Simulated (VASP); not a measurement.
# K2GaAgF6 (I4/mmm) in VASP: single point with PBEsol

Aim: the single point of K2GaAgF6 with PBEsol.

Everything below comes from runs of VASP 6.6.1. Logs are shortened: lines on timing, memory, paths and dates and some standing lists are left out, and cuts for length are marked.

**1. The cell of the first run**

The typed cell holds 10 atoms: a = 6.022 Å, b = 6.022 Å, c = 6.022 Å, α = 60.00°, β = 60.00°, γ = 60.00°.

**2. Single point, PBEsol**

The input, INCAR:

```
SYSTEM = K2GaAgF6
ALGO     = Normal         ! electronic algorithm
EDIFF    = 1E-6           ! SCF threshold, eV
ENCUT    = 520            ! plane-wave cutoff, eV
GGA      = PS             ! functional
ISIF     = 2              ! what is computed and relaxed
ISMEAR   = 0              ! smearing method
LASPH    = .True.         ! aspherical terms in the spheres
LCHARG   = .False.        ! write CHGCAR
LREAL    = .False.        ! projectors in reciprocal space
LWAVE    = .False.        ! write WAVECAR
NBANDS   = 53             ! bands
NELM     = 60             ! most SCF steps
PREC     = Accurate       ! precision mode
SIGMA    = 0.05           ! smearing width, eV
```

The input, KPOINTS:

```
k-points
0
Gamma
  6 6 6
  0 0 0
```

The input, POSCAR:

```
K2GaAgF6
1.0
    0.0000000000      4.2578773968      4.2578773968
    4.2578773968      0.0000000000      4.2578773968
    4.2578773968      4.2578773968      0.0000000000
K Ga Ag F
2 1 1 6
Direct
    0.2500000354      0.2500000354      0.2500000354
    0.7499999888      0.7499999888      0.7499999888
    0.0000000000      0.0000000000      0.0000000000
    0.4999999534      0.4999999534      0.4999999534
    0.2229713098      0.2229715446      0.7770285970
    0.2229714272      0.7770287145      0.7770284796
    0.7770285970      0.7770285970      0.2229713098
    0.2235536422      0.7764462646      0.2235536422
    0.7764462646      0.2235536422      0.7764462646
    0.7770284796      0.2229714272      0.2229714272
```

Potentials or basis: VASP PAW PBE potentials, release 64 (K_sv, Ga_d, Ag, F).

The run is started by

```
$ cat potpaw_PBE.64/K_sv/POTCAR potpaw_PBE.64/Ga_d/POTCAR potpaw_PBE.64/Ag/POTCAR potpaw_PBE.64/F/POTCAR > POTCAR
$ mpirun -np 1 vasp_std > vasp.out
```

OUTCAR:

```text
SYSTEM = K2GaAgF6
   EDIFF = 1E-6
   ENCUT = 520
   GGA = PS
   ISIF = 2
   ISMEAR = 0
   LASPH = .True.
   LREAL = .False.
   NELM = 60
   PREC = Accurate

 ion  position               nearest neighbor table
   1  0.250  0.250  0.250-   4 3.69   4 3.69   4 3.69   4 3.69
   2  0.750  0.750  0.750-   4 3.69   4 3.69   4 3.69   4 3.69
   3  0.000  0.000  0.000-   6 1.90   7 1.90  10 1.90   5 1.90   8 1.90   9 1.90
   4  0.500  0.500  0.500-   8 2.35   9 2.35  10 2.36   5 2.36   7 2.36   6 2.36   1 3.69   2 3.69
                             2 3.69   2 3.69   1 3.69   1 3.69   1 3.69   2 3.69
   5  0.223  0.223  0.777-   3 1.90   4 2.36
   6  0.223  0.777  0.777-   3 1.90   4 2.36
   7  0.777  0.777  0.223-   3 1.90   4 2.36
   8  0.224  0.776  0.224-   3 1.90   4 2.35
   9  0.776  0.224  0.776-   3 1.90   4 2.35
  10  0.777  0.223  0.223-   3 1.90   4 2.36

  LATTYP: Found a face centered cubic cell.
 ALAT       =     8.5157547936

  Lattice vectors:

 A1 = (   0.0000000000,   4.2578773968,   4.2578773968)
 A2 = (   4.2578773968,   0.0000000000,   4.2578773968)
 A3 = (   4.2578773968,   4.2578773968,   0.0000000000)

Analysis of symmetry for initial positions (statically):
=====================================================================
 Subroutine PRICEL returns:
 Original cell was already a primitive cell.

 Routine SETGRP: Setting up the symmetry group for a
 face centered cubic supercell.

 Subroutine GETGRP returns: Found 16 space group operations
 (whereof 16 operations were pure point group operations)
 out of a pool of 48 trial point group operations.

The static configuration has the point symmetry D_4h.

Analysis of symmetry for dynamics (positions and initial velocities):
=====================================================================
 Subroutine PRICEL returns:
 Original cell was already a primitive cell.

 Routine SETGRP: Setting up the symmetry group for a
 face centered cubic supercell.

 Subroutine GETGRP returns: Found 16 space group operations
 (whereof 16 operations were pure point group operations)
 out of a pool of 48 trial point group operations.

The dynamic configuration has the point symmetry D_4h.

 Subroutine INISYM returns: Found 16 space group operations
 (whereof 16 operations are pure point group operations),
 and found     1 'primitive' translations

----------------------------------------------------------------------------------------

                                     Primitive cell

  volume of cell :     154.3865

  direct lattice vectors                    reciprocal lattice vectors
     0.000000000  4.257877397  4.257877397    -0.117429403  0.117429403  0.117429403
     4.257877397  0.000000000  4.257877397     0.117429403 -0.117429403  0.117429403
     4.257877397  4.257877397  0.000000000     0.117429403  0.117429403 -0.117429403

  length of vectors
     6.021547961  6.021547961  6.021547961     0.203393692  0.203393692  0.203393692

  position of ions in fractional coordinates (direct lattice)
     0.250000035  0.250000035  0.250000035
     0.749999989  0.749999989  0.749999989
     0.000000000  0.000000000  0.000000000
     0.499999953  0.499999953  0.499999953
     0.222971310  0.222971545  0.777028597
     0.222971427  0.777028714  0.777028480
     0.777028597  0.777028597  0.222971310
     0.223553642  0.776446265  0.223553642
     0.776446265  0.223553642  0.776446265
     0.777028480  0.222971427  0.222971427

  ion indices of the primitive-cell ions
   primitive index   ion index
                 1           1
                 2           2
                 3           3
                 4           4
                 5           5
                 6           6
                 7           7
                 8           8
                 9           9
                10          10

----------------------------------------------------------------------------------------

 KPOINTS: k-points

Automatic generation of k-mesh.
 Grid dimensions read from file:
 generate k-points for:    6    6    6

 Generating k-lattice:

  Cartesian coordinates                     Fractional coordinates (reciprocal lattice)
    -0.019571567  0.019571567  0.019571567     0.166666667  0.000000000  0.000000000
     0.019571567 -0.019571567  0.019571567     0.000000000  0.166666667  0.000000000
     0.019571567  0.019571567 -0.019571567     0.000000000  0.000000000  0.166666667

  Length of vectors
     0.033898949  0.033898949  0.033898949

  Shift w.r.t. Gamma in fractional coordinates (k-lattice)
     0.000000000  0.000000000  0.000000000

 Subroutine IBZKPT returns following result:
 ===========================================

 Found     30 irreducible k-points:

 Following reciprocal coordinates:
            Coordinates               Weight
  0.000000  0.000000  0.000000      1.000000
  0.166667  0.000000  0.000000      8.000000
  0.333333  0.000000  0.000000      8.000000
  0.500000  0.000000  0.000000      4.000000
  0.166667  0.166667  0.000000      4.000000
  0.166667  0.000000  0.166667      2.000000
[... 16 lines left out ...]
  0.500000  0.333333  0.166667      8.000000
  0.166667  0.500000  0.333333      8.000000
 [... further k-points ...]
   k-points           NKPTS =     30   k-points in BZ     NKDIM =     30   number of bands    NBANDS=     53
   number of dos      NEDOS =    301   number of ions     NIONS =     10
   total plane-waves  NPLWV = 110592
   dimension x,y,z NGX =    48 NGY =   48 NGZ =   48
   dimension x,y,z NGXF=    96 NGYF=   96 NGZF=   96
   ions per type =               2   1   1   6
   NGX,Y,Z   is equivalent  to a cutoff of  13.25, 13.25, 13.25 a.u.
   NGXF,Y,Z  is equivalent  to a cutoff of  26.50, 26.50, 26.50 a.u.
 SYSTEM =  K2GaAgF6
   PREC   = accura    normal or accurate (medium, high low for compatibility)
   ISTART =      0    job   : 0-new  1-cont  2-samecut
   ICHARG =      2    charge: 1-file 2-atom 10-const
   ISPIN  =      1    spin polarized calculation?
   LNONCOLLINEAR =      F non collinear calculations
   LSORBIT =      F    spin-orbit coupling
   LASPH  =      T    aspherical Exc in radial PAW
   ENCUT  =  520.0 eV  38.22 Ry    6.18 a.u.  11.20 11.20 11.20*2*pi/ulx,y,z
   NELM   =     60;   NELMIN=  2; NELMDL= -5     # of ELM steps
   EDIFF  = 0.1E-05   stopping-criterion for ELM
   LREAL  =      F    real-space projection
   EDIFFG = 0.1E-04   stopping-criterion for IOM
   NSW    =      0    number of steps for IOM
   IBRION =     -1    ionic relax: 0-MD 1-quasi-New 2-CG
   NFREE  =      0    steps in history (QN), initial steepest desc. (CG)
   ISIF   =      2    stress and relaxation
   ISYM   =      2    0-nonsym 1-usesym 2-fastsym
   POTIM  = 0.5000    time-step for ionic-motion
   TEBEG  =    0.0;   TEEND  =   0.0 temperature during run
   PSTRESS=    0.0 pullay stress
   NELECT =      84.0000    total number of electrons
   NUPDOWN=      -1.0000    fix difference up-down
   EMIN   =  10.00;   EMAX   =-10.00  energy-range for DOS
   EFERMI =   0.00;   METHOD = LEGACY
   ISMEAR =     0;   SIGMA  =   0.05  broadening in eV -4-tet -1-fermi 0-gaus
   EFERMI_NEDOS =   21; number of points for ismear=-14 and -15
   IALGO  =     38    algorithm
   IMIX   =      4    mixing-type and parameters
     AMIX     =   0.40;   BMIX     =  1.00
     AMIX_MAG =   1.60;   BMIX_MAG =  1.00
  volume/ion in A,a.u.               =      15.44       104.19
  Fermi-wavevector in a.u.,A,eV,Ry     =   1.336487  2.525594 24.302697  1.786198
  Thomas-Fermi vector in A             =   2.465110
   LORBIT       =      0    0 simple, 1 ext, 2 COOP (PROOUT), +10 PAW based schemes
   GGA     = PS    functional components
   LHFCALC =     F    Hartree Fock is set to
   AEXX    =    0.0000 exact exchange contribution
   IVDW    =     0    specifies the selected vdW correction
   LEPSILON=     F    determine dielectric tensor
   LRPA    =     F    only Hartree local field effects (RPA)
 non-spin polarized calculation
 Gauss-broadening in eV      SIGMA  =   0.05
  energy-cutoff  :      520.00
  volume of cell :      154.39
 maximum number of plane-waves:      4184
 NGX is ok and might be reduce to    48
   NGX = 23   NGY = 23   NGZ = 23

 number of electron      84.0000023 magnetization

 Free energy of the ion-electron system (eV)
  ---------------------------------------------------
  ext. energy  EPLUGINS =         0.00000000
  ---------------------------------------------------
  free energy    TOTEN  =       -44.70578910 eV

  energy without entropy =      -44.70578910  energy(sigma->0) =      -44.70578910

 E-fermi :   1.1134     XC(G=0):  -9.5230

 val. band max:        0.7903713306   @ k =   0.0000   0.0000   0.0000
 cond. band min:       2.8144575446   @ k =   0.0000   0.0000   0.0000
 fundamental gap:      2.0240862140
 Fermi energy:         1.1133538992

 k-point     1 :       0.0000    0.0000    0.0000
  band No.  band energies     occupation
      1     -27.7511      2.00000
      2     -27.7288      2.00000
      3     -22.0648      2.00000
      4     -21.4754      2.00000
      5     -21.4754      2.00000
      6     -21.4602      2.00000
[... 45 lines left out ...]
     52      10.1791      0.00000
     53      10.1853      0.00000

 k-point     2 :       0.1667    0.0000    0.0000
  band No.  band energies     occupation
      1     -27.7493      2.00000
      2     -27.7299      2.00000
      3     -22.0560      2.00000
      4     -21.4880      2.00000
      5     -21.4738      2.00000
      6     -21.4616      2.00000
[... 45 lines left out ...]
     52      10.1520      0.00000
     53      10.1975      0.00000
[... 1174 lines left out ...]
     52      10.0976      0.00000
     53      10.1624      0.00000

 k-point    24 :       0.1667    0.5000    0.3333
  band No.  band energies     occupation
      1     -27.7420      2.00000
      2     -27.7347      2.00000
      3     -22.0281      2.00000
      4     -21.5151      2.00000
      5     -21.4716      2.00000
      6     -21.4657      2.00000
[... 45 lines left out ...]
     52      10.0951      0.00000
     53      10.1627      0.00000

 [... further k-points ...]

------------------------ aborting loop because EDIFF is reached ----------------------------------------

  FORCE on cell =-STRESS in cart. coord.  units (eV):
  Direction    XX          YY          ZZ          XY          YZ          ZX
  --------------------------------------------------------------------------------------
  -------------------------------------------------------------------------------------
  Total        0.0389526     -0.0828494      0.0389526     -0.0000000      0.0000000     -0.0000000
  in kB        0.4042382     -0.8597863      0.4042382     -0.0000000      0.0000000     -0.0000000
  external PRESSURE =      -0.0171033 kB  Pullay stress =       0.0000000 kB

 VOLUME and BASIS-vectors are now :
 -----------------------------------------------------------------------------
  energy-cutoff  :      520.00
  volume of cell :      154.39
      direct lattice vectors                 reciprocal lattice vectors
     0.000000000  4.257877397  4.257877397    -0.117429403  0.117429403  0.117429403
     4.257877397  0.000000000  4.257877397     0.117429403 -0.117429403  0.117429403
     4.257877397  4.257877397  0.000000000     0.117429403  0.117429403 -0.117429403

 POSITION                                       TOTAL-FORCE (eV/Angst)
 -----------------------------------------------------------------------------------
      2.12894      2.12894      2.12894         0.000000     -0.000000      0.000000
      6.38682      6.38682      6.38682         0.000000      0.000000      0.000000
      0.00000      0.00000      0.00000         0.000000     -0.000000      0.000000
      4.25788      4.25788      4.25788         0.000000      0.000000      0.000000
      4.25788      4.25788      1.89877         0.000000      0.000000      0.082153
      6.61699      4.25788      4.25788        -0.082153      0.000000      0.000000
      4.25788      4.25788      6.61698         0.000000      0.000000     -0.082153
      4.25788      1.90373      4.25788         0.000000      0.039562      0.000000
      4.25788      6.61203      4.25788         0.000000     -0.039562      0.000000
      1.89877      4.25788      4.25788         0.082153      0.000000      0.000000
 -----------------------------------------------------------------------------------
    total drift:                                0.000885      0.004357      0.000884

  FREE ENERGIE OF THE ION-ELECTRON SYSTEM (eV)
  ---------------------------------------------------
  free  energy   TOTEN  =       -44.7057891018 eV

  energy  without entropy=      -44.7057891018  energy(sigma->0) =      -44.70578910
```

It took 11 min on 1 thread of Intel Xeon 8259CL, shared host; peak memory 0.46 GiB.

What came out:

```yaml
Free_energy: -44.7058 eV
Pressure: 0.0 GPa
Largest_force: 0.082 eV/Å
Band_gap_on_the_k_mesh: 2.02 eV
```

Forces in eV/Å, atoms in the order of the input:
```
K    0.000  0.000  0.000
K    0.000  0.000  0.000
Ga   0.000  0.000  0.000
Ag   0.000  0.000  0.000
F    0.000  0.000  0.082
F   -0.082  0.000  0.000
F    0.000  0.000 -0.082
F    0.000  0.040  0.000
F    0.000 -0.040  0.000
F    0.082  0.000  0.000
```

Stress tensor (GPa, compression positive):
```
 0.04  0.00  0.00
 0.00 -0.09  0.00
 0.00  0.00  0.04
```

Levels at points of the mesh, in eV from the valence-band top:
| k point | band 38 | band 39 | band 40 | band 41 | band 42 | band 43 | band 44 | band 45 | band 46 | band 47 |
| --- | --- | --- | --- | --- | --- | --- | --- | --- | --- | --- |
| (0.00, 0.00, 0.00) | -1.14 | -1.13 | -1.13 | -0.01 | 0.00 | 2.02 | 6.71 | 6.71 | 6.71 | 7.16 |
| (0.50, 0.00, 0.00) | -1.10 | -1.07 | -1.07 | -0.30 | -0.29 | 4.11 | 4.66 | 7.51 | 7.51 | 7.78 |
| (0.50, 0.50, 0.00) | -1.12 | -0.98 | -0.98 | -0.74 | 0.00 | 4.46 | 6.01 | 6.25 | 7.67 | 7.68 |
| (0.50, 0.00, 0.50) | -1.13 | -0.98 | -0.98 | -0.73 | -0.01 | 4.46 | 6.02 | 6.24 | 7.67 | 7.67 |

Caveat: the PAW data sets were made with another functional, which shifts forces and pressure a little.
